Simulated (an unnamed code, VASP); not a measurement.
## Cross-check of RbCl between VASP and the unnamed code

Wanted: the spread between two codes on one cell, functional and k mesh. The cell is taken from a series of runs on this material, whose earlier steps may have relaxed, scaled, displaced or heated it; both programs get it as it stands.

Method: plane waves, with VASP 6.6.1 beside it; LDA, in the unnamed code.

### 1. Set-up

It takes space group Pm-3m (No. 221, cubic). The conventional cell has a = 3.847 Å, b = 3.847 Å, c = 3.847 Å, α = 90.00°, β = 90.00°, γ = 90.00°. Rb has 8 Cl at 3.33 Å nearest. Nearest to Cl lie 8 Rb at 3.33 Å. Farther neighbours and most contacts between anions are not listed.

### 2. VASP: zone-centre phonons, LDA

Second derivatives magnify differences that forces hide, and they need a tight electronic threshold.

Lines of VASP's logs that name or quote its potential files are left out.

Input file INCAR:

```
SYSTEM = RbCl
PREC = Accurate
ENCUT = 500
EDIFF = 1E-08
NELM = 120
ISMEAR = 0
SIGMA = 0.01
LREAL = .FALSE.
ALGO = Normal
GGA = PW92
NBANDS = 14
LORBIT = 11
LWAVE = .FALSE.
LCHARG = .FALSE.
ISIF = 2
IBRION = 8
LEPSILON = .TRUE.
LASPH = .TRUE.
GGA_COMPAT = .FALSE.
EFERMI = MIDGAP
KPAR = 2
```

Input file POSCAR:

```
RbCl
1.0
    3.8467394803      0.0000000000      0.0000000000
    0.0000000000      3.8467394803      0.0000000000
    0.0000000000      0.0000000000      3.8467394803
Rb Cl
1 1
Direct
    0.0000000000      0.0000000000      0.0000000000
    0.5000000000      0.5000000000      0.5000000000
```

Input file KPOINTS:

```
Automatic mesh
0
Gamma
8 8 8
0 0 0
```

PAW data sets: Rb_sv and Cl (LDA family, release 64).

Run with:

```sh
$ mpirun -np 2 vasp_std
```

Numbers of over 12 decimals in the logs are rounded to 6 here.

The log of the run:

```text
[banner, memory and clock lines left out]
running    2 mpi-ranks, on    1 nodes
 distrk:  each k-point on    1 cores,    2 groups
 distr:  one band on    1 cores,    1 groups

 POSCAR found type information on POSCAR RbCl
 POSCAR found :  2 types and       2 ions
|                                                                             |
|               ----> ADVICE to this user running VASP <----                  |
|                                                                             |
|     You enforced a specific xc type in the INCAR file but a different       |
|     [... a line on the potential file left out ...]
|     I HOPE YOU KNOW WHAT YOU ARE DOING!                                     |
|                                                                             |

 LDA part: xc-table for (Slater(with rela. corr.)+PW92), standard interpolation
 POSCAR, INCAR and KPOINTS ok, starting setup
 FFT: planning ... GRIDC
 FFT: planning ... GRID_SOFT
 FFT: planning ... GRID
 WAVECAR not read
 entering main loop
       N       E                     dE             d eps       ncg     rms          rms(c)
DAV:   1     0.777797167197E+02    0.77780E+02   -0.71005E+03   980   0.993E+02
DAV:   2    -0.267492581931E+01   -0.80455E+02   -0.74956E+02  1394   0.180E+02
DAV:   3    -0.745468018322E+01   -0.47798E+01   -0.47570E+01  1298   0.445E+01
DAV:   4    -0.758585822864E+01   -0.13118E+00   -0.13115E+00  1386   0.716E+00
DAV:   5    -0.758694098368E+01   -0.10828E-02   -0.10827E-02  1304   0.594E-01    0.332E+00
DAV:   6    -0.729718093569E+01    0.28976E+00   -0.31289E-01  1166   0.348E+00    0.258E+00
DAV:   7    -0.725570457565E+01    0.41476E-01   -0.75644E-02  1208   0.183E+00    0.141E+00
DAV:   8    -0.725053658340E+01    0.51680E-02   -0.13151E-02  1270   0.705E-01    0.158E-01
DAV:   9    -0.725031227006E+01    0.22431E-03   -0.75770E-04  1220   0.171E-01    0.844E-02
DAV:  10    -0.725033117921E+01   -0.18909E-04   -0.13136E-04  1218   0.793E-02    0.120E-02
DAV:  11    -0.725033151381E+01   -0.33460E-06   -0.35205E-06  1230   0.139E-02    0.731E-03
DAV:  12    -0.725033156223E+01   -0.48424E-07   -0.13799E-06  1420   0.776E-03    0.845E-04
DAV:  13    -0.725033155916E+01    0.30752E-08   -0.11760E-07  1216   0.236E-03    0.559E-04
DAV:  14    -0.725033156238E+01   -0.32296E-08   -0.43512E-09   604   0.527E-04
   1 F= -.72503316E+01 E0= -.72503316E+01  d E =0.000000E+00
 Linear response reoptimize wavefunctions to high precision
DAV:   1    -0.725033156194E+01    0.44793E-09   -0.12467E-09   904   0.281E-04
DAV:   2    -0.725033156193E+01    0.72760E-11   -0.19845E-10   496   0.108E-04
 Linear response G [H, r] |phi>, progress :
  Direction:   1
       N       E                     dE             d eps       ncg     rms
RMM:   1    -0.486126705786E+02   -0.48613E+02    0.38144E+02  2058   0.869E+01
RMM:   2    -0.501919843373E+02   -0.15793E+01   -0.75315E+00  1860   0.175E+01
RMM:   3    -0.504771242811E+02   -0.28514E+00   -0.11929E+00  2054   0.442E+00
RMM:   4    -0.505150944697E+02   -0.37970E-01   -0.19734E-01  2141   0.144E+00
RMM:   5    -0.505203655551E+02   -0.52711E-02   -0.45879E-02  2112   0.585E-01
RMM:   6    -0.505214039734E+02   -0.10384E-02   -0.15679E-02  2224   0.274E-01
RMM:   7    -0.505216533816E+02   -0.24941E-03    0.10872E-03  2254   0.141E-01
RMM:   8    -0.505217554890E+02   -0.10211E-03    0.28269E-03  2074   0.683E-02
RMM:   9    -0.505217853296E+02   -0.29841E-04    0.43142E-04  2056   0.321E-02
RMM:  10    -0.505217933512E+02   -0.80217E-05    0.14766E-03  2019   0.165E-02
RMM:  11    -0.505217946509E+02   -0.12997E-05   -0.11652E-03  1934   0.899E-03
RMM:  12    -0.505217951841E+02   -0.53316E-06    0.16905E-04  1745   0.494E-03
RMM:  13    -0.505217953113E+02   -0.12725E-06   -0.95942E-06  1554   0.284E-03
RMM:  14    -0.505217953757E+02   -0.64382E-07    0.14358E-04  1287   0.163E-03
[...]
RMM:  19    -0.505217954102E+02   -0.65888E-09    0.14331E-06   866   0.159E-04
RMM:  20    -0.505217954108E+02   -0.59770E-09    0.80058E-06   789   0.111E-04
RMM:  21    -0.505217954110E+02   -0.20000E-09    0.19006E-06   724   0.822E-05
RMM:  22    -0.505217954113E+02   -0.23197E-09    0.51025E-06   671   0.648E-05
RMM:  23    -0.505217954111E+02    0.12832E-09    0.18801E-06   627   0.539E-05
RMM:  24    -0.505217954112E+02   -0.10195E-09    0.15760E-06   574   0.471E-05
RMM:  25    -0.505217954114E+02   -0.15882E-09    0.10710E-06   515   0.434E-05
RMM:  26    -0.505217954115E+02   -0.72390E-10    0.27873E-07   458   0.414E-05
[...]
RMM:   4    -0.320043653161E+00   -0.22830E-03   -0.29621E-04  2145   0.601E-02
RMM:   5    -0.320065094848E+00   -0.21442E-04   -0.49307E-05  2140   0.233E-02
RMM:   6    -0.320068309399E+00   -0.32146E-05    0.42830E-06  2027   0.820E-03
RMM:   7    -0.320068736443E+00   -0.42704E-06   -0.71500E-05  1996   0.358E-03
RMM:   8    -0.320068798251E+00   -0.61809E-07   -0.81246E-06  1976   0.126E-03
RMM:   9    -0.320068806457E+00   -0.82059E-08   -0.78315E-06  1892   0.438E-04
RMM:  10    -0.320068807871E+00   -0.14136E-08   -0.11752E-06  1787   0.154E-04
RMM:  11    -0.320068806303E+00    0.15677E-08   -0.53419E-07  1471   0.701E-05
RMM:  12    -0.320068808787E+00   -0.24833E-08   -0.13781E-07  1018   0.447E-05
[...]
RMM:  11    -0.312868953836E+00   -0.39951E-06   -0.15523E-06  4596   0.431E-04    0.745E-05
RMM:  12    -0.312869092013E+00   -0.13818E-06   -0.10194E-06  4276   0.183E-04    0.230E-05
RMM:  13    -0.312869154846E+00   -0.62833E-07   -0.15564E-07  3047   0.747E-05    0.159E-05
RMM:  14    -0.312869200137E+00   -0.45291E-07   -0.12434E-07  2016   0.517E-05    0.668E-06
 change of polarisation eV/A/(eV/A) component  1 :     0.575    -0.020     0.028
 dielectric tensor                  component  1 :     2.829    -0.064     0.090
 Linear response to external field, progress :
  Direction:   2
       N       E                     dE             d eps       ncg     rms          rms(c)
RMM:   1    -0.328152680507E+00   -0.32815E+00   -0.85297E-01  4583   0.287E+00
RMM:   2    -0.335748383213E+00   -0.75957E-02   -0.30255E-02  4052   0.622E-01    0.126E+00
RMM:   3    -0.299511906881E+00    0.36236E-01   -0.60586E-02  3635   0.114E+00    0.602E-01
RMM:   4    -0.304629568342E+00   -0.51177E-02   -0.34052E-02  3789   0.838E-01    0.186E-01
RMM:   5    -0.312446581723E+00   -0.78170E-02   -0.18400E-03  4010   0.237E-01    0.340E-02
RMM:   6    -0.312495442077E+00   -0.48860E-04   -0.30447E-04  4297   0.688E-02    0.188E-02
RMM:   7    -0.312800195224E+00   -0.30475E-03   -0.14261E-04  4372   0.309E-02    0.574E-03
RMM:   8    -0.312833276799E+00   -0.33082E-04   -0.69841E-05  4520   0.987E-03    0.159E-03
RMM:   9    -0.312869713263E+00   -0.36436E-04   -0.16391E-05  4662   0.306E-03    0.515E-04
RMM:  10    -0.312868425074E+00    0.12882E-05   -0.83735E-06  4595   0.122E-03    0.324E-04
RMM:  11    -0.312869138432E+00   -0.71336E-06   -0.15887E-06  4535   0.430E-04    0.702E-05
RMM:  12    -0.312869127573E+00    0.10860E-07   -0.12741E-06  4230   0.182E-04    0.254E-05
RMM:  13    -0.312869171822E+00   -0.44249E-07   -0.12686E-07  3160   0.754E-05    0.167E-05
RMM:  14    -0.312869225457E+00   -0.53635E-07   -0.59465E-08  2028   0.520E-05    0.784E-06
 change of polarisation eV/A/(eV/A) component  2 :    -0.020     0.575     0.028
 dielectric tensor                  component  2 :    -0.064     2.829     0.090
 Linear response to external field, progress :
  Direction:   3
       N       E                     dE             d eps       ncg     rms          rms(c)
RMM:   1    -0.328116182722E+00   -0.32812E+00   -0.85261E-01  4581   0.287E+00
RMM:   2    -0.335746977044E+00   -0.76308E-02   -0.30241E-02  4045   0.619E-01    0.126E+00
RMM:   3    -0.299510587887E+00    0.36236E-01   -0.60608E-02  3637   0.114E+00    0.602E-01
RMM:   4    -0.304620778724E+00   -0.51102E-02   -0.33982E-02  3787   0.838E-01    0.186E-01
RMM:   5    -0.312445760747E+00   -0.78250E-02   -0.18409E-03  4000   0.236E-01    0.340E-02
RMM:   6    -0.312495227545E+00   -0.49467E-04   -0.30079E-04  4284   0.684E-02    0.188E-02
RMM:   7    -0.312802002930E+00   -0.30678E-03   -0.13487E-04  4372   0.307E-02    0.569E-03
RMM:   8    -0.312833392350E+00   -0.31389E-04   -0.49326E-05  4519   0.975E-03    0.158E-03
RMM:   9    -0.312869358054E+00   -0.35966E-04   -0.13104E-05  4680   0.306E-03    0.531E-04
RMM:  10    -0.312868458628E+00    0.89943E-06   -0.63521E-06  4576   0.122E-03    0.324E-04
RMM:  11    -0.312869207239E+00   -0.74861E-06   -0.11318E-06  4543   0.422E-04    0.646E-05
RMM:  12    -0.312869126026E+00    0.81213E-07   -0.10182E-06  4199   0.176E-04    0.244E-05
RMM:  13    -0.312869181498E+00   -0.55472E-07   -0.15663E-07  3084   0.742E-05    0.149E-05
RMM:  14    -0.312869207080E+00   -0.25582E-07   -0.10314E-07  1947   0.503E-05    0.596E-06
 change of polarisation eV/A/(eV/A) component  3 :     0.004     0.004     0.575
 dielectric tensor                  component  3 :     0.013     0.013     2.829
 Linear response DOF=           2
 Linear response progress:
  Degree of freedom:   1/  2
       N       E                     dE             d eps       ncg     rms          rms(c)
RMM:   1    -0.220137354385E+00   -0.22014E+00    0.15712E-01  3718   0.254E+00
RMM:   2    -0.225715312258E+00   -0.55780E-02   -0.18843E-02  3739   0.550E-01    0.319E-02
RMM:   3    -0.226919261994E+00   -0.12039E-02   -0.19670E-03  4279   0.187E-01    0.215E-02
RMM:   4    -0.227061866294E+00   -0.14260E-03   -0.14307E-04  4368   0.438E-02    0.153E-02
RMM:   5    -0.227115179826E+00   -0.53314E-04   -0.17302E-05  4276   0.186E-02    0.247E-03
RMM:   6    -0.227130402812E+00   -0.15223E-04   -0.23600E-06  4481   0.552E-03    0.142E-03
RMM:   7    -0.227137622390E+00   -0.72196E-05   -0.29799E-07  4506   0.208E-03    0.334E-04
RMM:   8    -0.227141029936E+00   -0.34075E-05   -0.17070E-06  4693   0.798E-04    0.850E-05
RMM:   9    -0.227139972690E+00    0.10572E-05   -0.71155E-08  4633   0.262E-04    0.600E-05
RMM:  10    -0.227139974523E+00   -0.18334E-08   -0.58473E-08  4775   0.103E-04    0.168E-05
 first order change of Fermi-energy  -0.86408E-04
 force on displaced ion       1 direction 1 :  -1.011   0.000   0.000
 Born effective charge ion    1 direction 1 :   1.233   0.000   0.000
 Linear response progress:
  Degree of freedom:   2/  2
       N       E                     dE             d eps       ncg     rms          rms(c)
RMM:   1    -0.194136969895E+00   -0.19414E+00   -0.79458E-03  4415   0.217E+00
RMM:   2    -0.192201513503E+00    0.19355E-02   -0.42942E-03  3524   0.334E-01    0.573E-02
RMM:   3    -0.192716485730E+00   -0.51497E-03   -0.17643E-04  3529   0.650E-02    0.273E-02
RMM:   4    -0.193222043251E+00   -0.50556E-03   -0.93480E-05  3529   0.382E-02    0.111E-02
RMM:   5    -0.193193767638E+00    0.28276E-04   -0.11067E-05  3949   0.148E-02    0.388E-03
RMM:   6    -0.193202220123E+00   -0.84525E-05   -0.12813E-06  4276   0.338E-03    0.226E-03
RMM:   7    -0.193208211596E+00   -0.59915E-05    0.12809E-06  4116   0.176E-03    0.694E-04
RMM:   8    -0.193206910616E+00    0.13010E-05    0.45698E-06  4387   0.508E-04    0.835E-05
RMM:   9    -0.193207339855E+00   -0.42924E-06    0.58722E-07  4551   0.163E-04    0.268E-05
RMM:  10    -0.193207061030E+00    0.27883E-06    0.14072E-06  4546   0.612E-05    0.521E-06
RMM:  11    -0.193207045549E+00    0.15481E-07   -0.66314E-07  4585   0.206E-05    0.646E-06
RMM:  12    -0.193207042612E+00    0.29366E-08   -0.40195E-09  4407   0.848E-06    0.380E-06
 first order change of Fermi-energy   0.85991E-03
 force on displaced ion       2 direction 1 :  -1.009  -0.000   0.000
 Born effective charge ion    2 direction 1 :  -1.233   0.000   0.000
 Born effective charges drift removed
 Linear response finished
```

Hardware: 2 MPI ranks of Intel Xeon Platinum 8375C at 2.90GHz (Ice Lake), shared host.

From OUTCAR (step 2):

```text
ion  position               nearest neighbor table
   1  0.000  0.000  0.000-   2 3.33   2 3.33   2 3.33   2 3.33   2 3.33   2 3.33   2 3.33   2 3.33

  LATTYP: Found a simple cubic cell.
 ALAT       =     3.8467394803

 Subroutine GETGRP returns: Found 48 space group operations
 (whereof 48 operations were pure point group operations)

The static configuration has the point symmetry O_h .

 Found     35 irreducible k-points:

   k-points           NKPTS =     35   k-points in BZ     NKDIM =     35   number of bands    NBANDS=     14

   dimension x,y,z NGX =    28 NGY =   28 NGZ =   28
   dimension x,y,z NGXF=    56 NGYF=   56 NGZF=   56

   ENCUT  =  500.0 eV  36.75 Ry    6.06 a.u.   7.01  7.01  7.01*2*pi/ulx,y,z

   NELECT =      16.0000    total number of electrons

 k-points in reciprocal lattice and weights: Automatic mesh
   0.00000000  0.00000000  0.00000000       0.002
   0.12500000  0.00000000  0.00000000       0.012
   0.25000000  0.00000000  0.00000000       0.012
   0.37500000  0.00000000  0.00000000       0.012
   0.50000000  0.00000000  0.00000000       0.006
   0.12500000  0.12500000  0.00000000       0.023
   0.25000000  0.12500000  0.00000000       0.047
   0.37500000  0.12500000  0.00000000       0.047
   0.50000000  0.12500000  0.00000000       0.023
[...]
0.50000000  0.50000000  0.37500000       0.012
   0.50000000  0.50000000  0.50000000       0.002

 average (electrostatic) potential at core
       1 -36.1507       2 -97.3455

  Total       -0.3950710     -0.3950710     -0.3950710     -0.0000000     -0.0000000     -0.0000000
  in kB      -11.1200665    -11.1200665    -11.1200665     -0.0000000     -0.0000000     -0.0000000
  external PRESSURE =     -11.1200665 kB  Pullay stress =       0.0000000 kB

  energy-cutoff  :      500.00
  volume of cell :       56.92
      direct lattice vectors                 reciprocal lattice vectors
     3.846739480  0.000000000  0.000000000     0.259960417  0.000000000  0.000000000
     0.000000000  3.846739480  0.000000000     0.000000000  0.259960417  0.000000000
     0.000000000  0.000000000  3.846739480     0.000000000  0.000000000  0.259960417

 POSITION                                       TOTAL-FORCE (eV/Angst)
 -----------------------------------------------------------------------------------
      0.00000      0.00000      0.00000         0.000000      0.000000      0.000000
      1.92337      1.92337      1.92337         0.000000      0.000000      0.000000
 -----------------------------------------------------------------------------------
    total drift:                               -0.000000      0.000000      0.000000

 MACROSCOPIC STATIC DIELECTRIC TENSOR (including local field effects in DFT)
 ------------------------------------------------------
           2.828752     0.000000    -0.000000
          -0.000000     2.828752     0.000000
           0.000000     0.000000     2.828752
 ------------------------------------------------------

 PIEZOELECTRIC TENSOR (including local field effects)  for field in x, y, z        (C/m^2)
          XX          YY          ZZ          XY          YZ          ZX
  --------------------------------------------------------------------------------
  x     0.00000     0.00000     0.00000     0.00000     0.00000     0.00000
  y     0.00000     0.00000     0.00000     0.00000     0.00000     0.00000
  z     0.00000     0.00000     0.00000     0.00000     0.00000     0.00000

 BORN EFFECTIVE CHARGES (including local field effects) (in |e|, cummulative output)
 ---------------------------------------------------------------------------------
 ion    1
    1     1.23318     0.00000    -0.00000
    2    -0.00000     1.23318    -0.00000
    3     0.00000     0.00000     1.23318
 ion    2
    1    -1.23318    -0.00000     0.00000
    2     0.00000    -1.23318     0.00000
    3    -0.00000    -0.00000    -1.23318

 Eigenvectors and eigenvalues of the dynamical matrix
 ----------------------------------------------------

   1 f  =    3.138407 THz    19.719193 2PiTHz  104.685992 cm-1    12.979403 meV
             X         Y         Z           dx          dy          dz
      0.000000  0.000000  0.000000    -0.541852    0.000000   -0.000000
      1.923370  1.923370  1.923370     0.840474    0.000000   -0.000000

   2 f  =    3.138407 THz    19.719193 2PiTHz  104.685992 cm-1    12.979403 meV
             X         Y         Z           dx          dy          dz
      0.000000  0.000000  0.000000     0.000000    0.541852   -0.000000
      1.923370  1.923370  1.923370     0.000000   -0.840474   -0.000000

   3 f  =    3.138407 THz    19.719193 2PiTHz  104.685992 cm-1    12.979403 meV
             X         Y         Z           dx          dy          dz
      0.000000  0.000000  0.000000     0.000000    0.000000   -0.541852
      1.923370  1.923370  1.923370    -0.000000    0.000000    0.840474

   4 f/i=    0.001421 THz     0.008928 2PiTHz    0.047398 cm-1     0.005877 meV
             X         Y         Z           dx          dy          dz
      0.000000  0.000000  0.000000     0.023882   -0.698222   -0.467238
      1.923370  1.923370  1.923370     0.015397   -0.450143   -0.301228

   5 f/i=    0.001421 THz     0.008928 2PiTHz    0.047398 cm-1     0.005877 meV
             X         Y         Z           dx          dy          dz
      0.000000  0.000000  0.000000     0.839378   -0.000000    0.042903
      1.923370  1.923370  1.923370     0.541146   -0.000000    0.027660

   6 f/i=    0.001421 THz     0.008928 2PiTHz    0.047398 cm-1     0.005877 meV
             X         Y         Z           dx          dy          dz
      0.000000  0.000000  0.000000     0.035642    0.467848   -0.697312
      1.923370  1.923370  1.923370     0.022978    0.301621   -0.449556

 MACROSCOPIC STATIC DIELECTRIC TENSOR IONIC CONTRIBUTION
 ------------------------------------------------------
           4.785117    -0.000000    -0.000000
          -0.000000     4.785117     0.000000
          -0.000000     0.000000     4.785117
 ------------------------------------------------------

 ELASTIC MODULI CONTR FROM IONIC RELAXATION (kBar)
 Direction    XX          YY          ZZ          XY          YZ          ZX
 --------------------------------------------------------------------------------
 XX           0.0000      0.0000      0.0000      0.0000      0.0000      0.0000
 YY           0.0000      0.0000      0.0000      0.0000      0.0000      0.0000
 ZZ           0.0000      0.0000      0.0000      0.0000      0.0000      0.0000
 XY           0.0000      0.0000      0.0000      0.0000      0.0000      0.0000
 YZ           0.0000      0.0000      0.0000      0.0000      0.0000      0.0000
 ZX           0.0000      0.0000      0.0000      0.0000      0.0000      0.0000
 --------------------------------------------------------------------------------

 PIEZOELECTRIC TENSOR IONIC CONTR  for field in x, y, z        (C/m^2)
          XX          YY          ZZ          XY          YZ          ZX
  --------------------------------------------------------------------------------
  x     0.00000     0.00000     0.00000     0.00000     0.00000     0.00000
  y     0.00000     0.00000     0.00000     0.00000     0.00000     0.00000
  z     0.00000     0.00000     0.00000     0.00000     0.00000     0.00000
```

(Continued in part 2 of 2.)

[Lines on the potential files, build, host, timing and source positions are cut from VASP's logs without a mark.]

[Logs are printed without paths, hosts, clocks, repeated set-up lines and the standing remarks that a program may print on its own settings, such as how far it seeks lower states.]

[Hosts, paths, dates, database ids (printed as entryN), source tags and the programs' standing remarks are cut or masked in the printed files.]

[VASP runs that did not converge can be left out without a line of their own.]
